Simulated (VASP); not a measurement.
# SnF4 (I4/mmm) in VASP: further runs

Aim: see how the results for SnF4 move with the level of theory and the settings. Levels: LDA, PBEsol, r2SCAN. Tasks: electric field gradients.

Program: VASP 6.6.1. These are calculated values, not measurements. Logs are shortened: lines on timing, memory, paths and dates and some standing lists are left out, and cuts for length are marked.

**1. The cell of the first run**

The structure is tetragonal, space group I4/mmm (No. 139). Conventional cell: a = 4.050 Å, b = 4.050 Å, c = 7.930 Å, α = 90.00°, β = 90.00°, γ = 90.00°. Within 2.5 Å of Sn (site symmetry 4/mmm) lie 6 F at 1.89 to 2.02 Å. F (site symmetry 4mm) has 1 Sn at 1.89 Å within 2.5 Å. F (site symmetry mmm) has 2 Sn at 2.02 Å and 12 F at 2.77 to 2.90 Å within 2.9 Å.

**2. Electric field gradients, LDA**

INCAR

```
ALGO     = Normal         # electronic algorithm
EDIFF    = 1E-8           # SCF threshold, eV
ENCUT    = 520            # plane-wave cutoff, eV
GGA      = CA             # functional
GGA_COMPAT= False        
ISIF     = 2              # what is computed and relaxed
ISMEAR   = -1             # smearing method
LASPH    = True           # aspherical terms in the spheres
LCHARG   = False          # write CHGCAR
LEFG     = True         
LREAL    = False          # projectors in reciprocal space
LWAVE    = False          # write WAVECAR
NBANDS   = 29             # bands
NELM     = 120            # most SCF steps
PREC     = Accurate       # precision mode
SIGMA    = 0.02           # smearing width, eV
```

KPOINTS

```
k-points
0
Gamma
  8 8 8
```

POSCAR

```
SnF4
1.0
   -2.0250000000      2.0250000000      3.9650000000
    2.0250000000     -2.0250000000      3.9650000000
    2.0250000000      2.0250000000     -3.9650000000
Sn F
1 4
Direct
    0.0000000000      0.0000000000      0.0000000000
    0.2385150569      0.2385150569      0.0000000000
    0.7614849431      0.7614849431      0.0000000000
    0.5000000000      0.0000000000      0.5000000000
    0.0000000000      0.5000000000      0.5000000000
```

Potentials or basis: VASP PAW LDA potentials, release 64 (Sn_d, F).

The run is started by

```console
$ cat potpaw_LDA.64/Sn_d/POTCAR potpaw_LDA.64/F/POTCAR > POTCAR
$ mpirun -np 1 vasp_std > vasp.out
```

OUTCAR:

```text
EDIFF = 1E-8
   ENCUT = 520
   GGA = CA
   ISIF = 2
   ISMEAR = -1
   LASPH = True
   LREAL = False
   NELM = 120
   PREC = Accurate

 ion  position               nearest neighbor table
   1  0.000  0.000  0.000-   2 1.89   3 1.89   4 2.02   5 2.02   5 2.02   4 2.02
   2  0.239  0.239  0.000-   1 1.89
   3  0.761  0.761  0.000-   1 1.89
   4  0.500  0.000  0.500-   1 2.02   1 2.02
   5  0.000  0.500  0.500-   1 2.02   1 2.02

  LATTYP: Found a body centered tetragonal cell.
 ALAT       =     4.0500000000
 C/A-ratio  =     1.9580246914

  Lattice vectors:

 A1 = (  -2.0250000000,   2.0250000000,   3.9650000000)
 A2 = (   2.0250000000,  -2.0250000000,   3.9650000000)
 A3 = (   2.0250000000,   2.0250000000,  -3.9650000000)

Analysis of symmetry for initial positions (statically):
=====================================================================
 Subroutine PRICEL returns:
 Original cell was already a primitive cell.

 Routine SETGRP: Setting up the symmetry group for a
 body centered tetragonal supercell.

 Subroutine GETGRP returns: Found 16 space group operations
 (whereof 16 operations were pure point group operations)
 out of a pool of 16 trial point group operations.

The static configuration has the point symmetry D_4h.

Analysis of symmetry for dynamics (positions and initial velocities):
=====================================================================
 Subroutine PRICEL returns:
 Original cell was already a primitive cell.

 Routine SETGRP: Setting up the symmetry group for a
 body centered tetragonal supercell.

 Subroutine GETGRP returns: Found 16 space group operations
 (whereof 16 operations were pure point group operations)
 out of a pool of 16 trial point group operations.

The dynamic configuration has the point symmetry D_4h.

 Subroutine INISYM returns: Found 16 space group operations
 (whereof 16 operations are pure point group operations),
 and found     1 'primitive' translations

----------------------------------------------------------------------------------------

                                     Primitive cell

  volume of cell :      65.0359

  direct lattice vectors                    reciprocal lattice vectors
    -2.025000000  2.025000000  3.965000000     0.000000000  0.246913580  0.126103405
     2.025000000 -2.025000000  3.965000000     0.246913580  0.000000000  0.126103405
     2.025000000  2.025000000 -3.965000000     0.246913580  0.246913580  0.000000000

  length of vectors
     4.891060723  4.891060723  4.891060723     0.277251483  0.277251483  0.349188534

  position of ions in fractional coordinates (direct lattice)
     0.000000000  0.000000000  0.000000000
     0.238515057  0.238515057  0.000000000
     0.761484943  0.761484943  0.000000000
     0.500000000  0.000000000  0.500000000
     0.000000000  0.500000000  0.500000000

  ion indices of the primitive-cell ions
   primitive index   ion index
                 1           1
                 2           2
                 3           3
                 4           4
                 5           5

----------------------------------------------------------------------------------------

 KPOINTS: k-points

Automatic generation of k-mesh.
 Grid dimensions read from file:
 generate k-points for:    8    8    8

 Generating k-lattice:

  Cartesian coordinates                     Fractional coordinates (reciprocal lattice)
     0.000000000  0.030864198  0.015762926     0.125000000  0.000000000 -0.000000000
     0.030864198  0.000000000  0.015762926     0.000000000  0.125000000 -0.000000000
     0.030864198  0.030864198  0.000000000     0.000000000  0.000000000  0.125000000

  Length of vectors
     0.034656435  0.034656435  0.043648567

  Shift w.r.t. Gamma in fractional coordinates (k-lattice)
     0.000000000  0.000000000  0.000000000

 Subroutine IBZKPT returns following result:
[... 40 lines left out ...]
   PREC   = accura    normal or accurate (medium, high low for compatibility)
   ISTART =      0    job   : 0-new  1-cont  2-samecut
   ICHARG =      2    charge: 1-file 2-atom 10-const
   ISPIN  =      1    spin polarized calculation?
   LNONCOLLINEAR =      F non collinear calculations
   LSORBIT =      F    spin-orbit coupling
   LASPH  =      T    aspherical Exc in radial PAW
   ENCUT  =  520.0 eV  38.22 Ry    6.18 a.u.   9.09  9.09  9.09*2*pi/ulx,y,z
   NELM   =    120;   NELMIN=  2; NELMDL= -5     # of ELM steps
   EDIFF  = 0.1E-07   stopping-criterion for ELM
   LREAL  =      F    real-space projection
   EDIFFG = 0.1E-06   stopping-criterion for IOM
   NSW    =      0    number of steps for IOM
   IBRION =     -1    ionic relax: 0-MD 1-quasi-New 2-CG
   NFREE  =      0    steps in history (QN), initial steepest desc. (CG)
   ISIF   =      2    stress and relaxation
   ISYM   =      2    0-nonsym 1-usesym 2-fastsym
   POTIM  = 0.5000    time-step for ionic-motion
   TEBEG  =    0.0;   TEEND  =   0.0 temperature during run
   PSTRESS=    0.0 pullay stress
   NELECT =      42.0000    total number of electrons
   NUPDOWN=      -1.0000    fix difference up-down
   EMIN   =  10.00;   EMAX   =-10.00  energy-range for DOS
   EFERMI =   0.00;   METHOD = LEGACY
   ISMEAR =    -1;   SIGMA  =   0.02  broadening in eV -4-tet -1-fermi 0-gaus
   EFERMI_NEDOS =   21; number of points for ismear=-14 and -15
   IALGO  =     38    algorithm
   IMIX   =      4    mixing-type and parameters
     AMIX     =   0.40;   BMIX     =  1.00
     AMIX_MAG =   1.60;   BMIX_MAG =  1.00
  volume/ion in A,a.u.               =      13.01        87.78
  Fermi-wavevector in a.u.,A,eV,Ry     =   1.415056  2.674067 27.244067  2.002382
  Thomas-Fermi vector in A             =   2.536534
   LORBIT       =      0    0 simple, 1 ext, 2 COOP (PROOUT), +10 PAW based schemes
   GGA     = CA    functional components
   LHFCALC =     F    Hartree Fock is set to
   AEXX    =    0.0000 exact exchange contribution
   IVDW    =     0    specifies the selected vdW correction
   LEPSILON=     F    determine dielectric tensor
   LRPA    =     F    only Hartree local field effects (RPA)
 non-spin polarized calculation
  energy-cutoff  :      520.00
  volume of cell :       65.04
 maximum number of plane-waves:      1784
   NGX = 19   NGY = 19   NGZ = 19

 number of electron      42.0000016 magnetization

 Free energy of the ion-electron system (eV)
  ---------------------------------------------------
  ext. energy  EPLUGINS =         0.00000000
  ---------------------------------------------------
  free energy    TOTEN  =       -25.57035771 eV

  energy without entropy =      -25.57035771  energy(sigma->0) =      -25.57035771

 E-fermi :   0.2263     XC(G=0): -10.4618

 val. band max:       -0.2979205009   @ k =   0.5000   0.5000   0.0000
 cond. band min:       2.8832050240   @ k =   0.0000   0.0000   0.0000
 fundamental gap:      3.1811255249
 Fermi energy:         0.2262584006

 k-point     1 :       0.0000    0.0000    0.0000
  band No.  band energies     occupation
      1     -22.4021      2.00000
      2     -22.2646      2.00000
      3     -21.5429      2.00000
      4     -19.7945      2.00000
      5     -19.3493      2.00000
      6     -19.2067      2.00000
[... 757 lines left out ...]
     28      15.2734      0.00000
     29      16.1874      0.00000

 [... further k-points ...]

------------------------ aborting loop because EDIFF is reached ----------------------------------------

  FORCE on cell =-STRESS in cart. coord.  units (eV):
  Direction    XX          YY          ZZ          XY          YZ          ZX
  --------------------------------------------------------------------------------------
  -------------------------------------------------------------------------------------
  Total       -0.1150260     -0.1150260     -0.9564909      0.0000000      0.0000000      0.0000000
  in kB       -2.8336976     -2.8336976    -23.5634115      0.0000000      0.0000000      0.0000000
  external PRESSURE =      -9.7436022 kB  Pullay stress =       0.0000000 kB

 VOLUME and BASIS-vectors are now :
 -----------------------------------------------------------------------------
  energy-cutoff  :      520.00
  volume of cell :       65.04
      direct lattice vectors                 reciprocal lattice vectors
    -2.025000000  2.025000000  3.965000000     0.000000000  0.246913580  0.126103405
     2.025000000 -2.025000000  3.965000000     0.246913580  0.000000000  0.126103405
     2.025000000  2.025000000 -3.965000000     0.246913580  0.246913580  0.000000000

 POSITION                                       TOTAL-FORCE (eV/Angst)
 -----------------------------------------------------------------------------------
      0.00000      0.00000      0.00000        -0.000000     -0.000000      0.000000
      0.00000      0.00000      1.89142         0.000000      0.000000      0.012126
      0.00000      0.00000      6.03858        -0.000000     -0.000000     -0.012126
      0.00000      2.02500      0.00000        -0.000000     -0.000000     -0.000000
      2.02500      0.00000      0.00000        -0.000000     -0.000000      0.000000
 -----------------------------------------------------------------------------------
    total drift:                               -0.000000     -0.000000     -0.000000

  FREE ENERGIE OF THE ION-ELECTRON SYSTEM (eV)
  ---------------------------------------------------
  free  energy   TOTEN  =       -25.5703577072 eV

  energy  without entropy=      -25.5703577072  energy(sigma->0) =      -25.57035771

 Electric field gradients (V/A^2)
---------------------------------------------------------------------
 ion       V_xx      V_yy      V_zz      V_xy      V_xz      V_yz
---------------------------------------------------------------------
   1     120.178   120.178  -240.357    -0.002    -0.000    -0.000
   2     -88.364   -88.364   176.729    -0.008    -0.007    -0.007
   3     -88.364   -88.364   176.729    -0.008    -0.007    -0.007
   4     -80.585   179.159   -98.574    -0.012    -0.009    -0.009
   5     179.159   -80.585   -98.574    -0.012    -0.009    -0.009
---------------------------------------------------------------------

 Electric field gradients after diagonalization (V/A^2)
 (convention: |V_zz| > |V_xx| > |V_yy|)
----------------------------------------------------------------------
 ion       V_xx      V_yy      V_zz     asymmetry (V_yy - V_xx)/ V_zz
----------------------------------------------------------------------
   1     120.180   120.176  -240.357       0.000
   2     -88.373   -88.356   176.729       0.000
   3     -88.373   -88.356   176.729       0.000
   4     -98.574   -80.585   179.159       0.100
   5     -98.574   -80.585   179.159       0.100
----------------------------------------------------------------------

           NMR quadrupolar parameters

 Cq : quadrupolar parameter    Cq=e*Q*V_zz/h
 eta: asymmetry parameters     (V_yy - V_xx)/ V_zz
 Q  : nuclear electric quadrupole moment in mb (millibarn)
----------------------------------------------------------------------
 ion       Cq(MHz)       eta       Q (mb)
----------------------------------------------------------------------
   1      -0.581       0.000       1.000
   2       0.427       0.000       1.000
   3       0.427       0.000       1.000
   4       0.433       0.100       1.000
   5       0.433       0.100       1.000
----------------------------------------------------------------------
```

Wall time 2.8 min (1 thread of Intel Xeon 8259CL, shared host); peak memory 0.23 GiB.

What came out:

```
Free energy                             : -25.5704 eV
Pressure                                : -1.0 GPa
Largest force                           : 0.012 eV/Å
Band gap on the k mesh                  : 3.18 eV (least direct gap 3.42 eV)
Largest electric field gradient by atom : Sn -240.4; F +176.7, +179.2 (each value once) V/Å²
```

Forces on the atoms (eV/Å):
```
Sn   0.000  0.000  0.000
F    0.000  0.000  0.012
F    0.000  0.000 -0.012
F    0.000  0.000  0.000
F    0.000  0.000  0.000
```

Electric field gradients, principal values (V/Å²):
| atom | least | middle | greatest (by size) |
| --- | --- | --- | --- |
| 1 Sn | 120.176 | 120.180 | -240.357 |
| 2 F | -88.356 | -88.373 | 176.729 |
| 3 F | -88.356 | -88.373 | 176.729 |
| 4 F | -80.585 | -98.574 | 179.159 |
| 5 F | -80.585 | -98.574 | 179.159 |

Caveat: without QUAD_EFG the Cq values of the log hold for a quadrupole moment of 1 mb, not for the nuclei; spin-orbit coupling is left out, which moves the levels of the heavy elements. A k mesh can miss the band edges.

(Continued in part 2 of 3.)
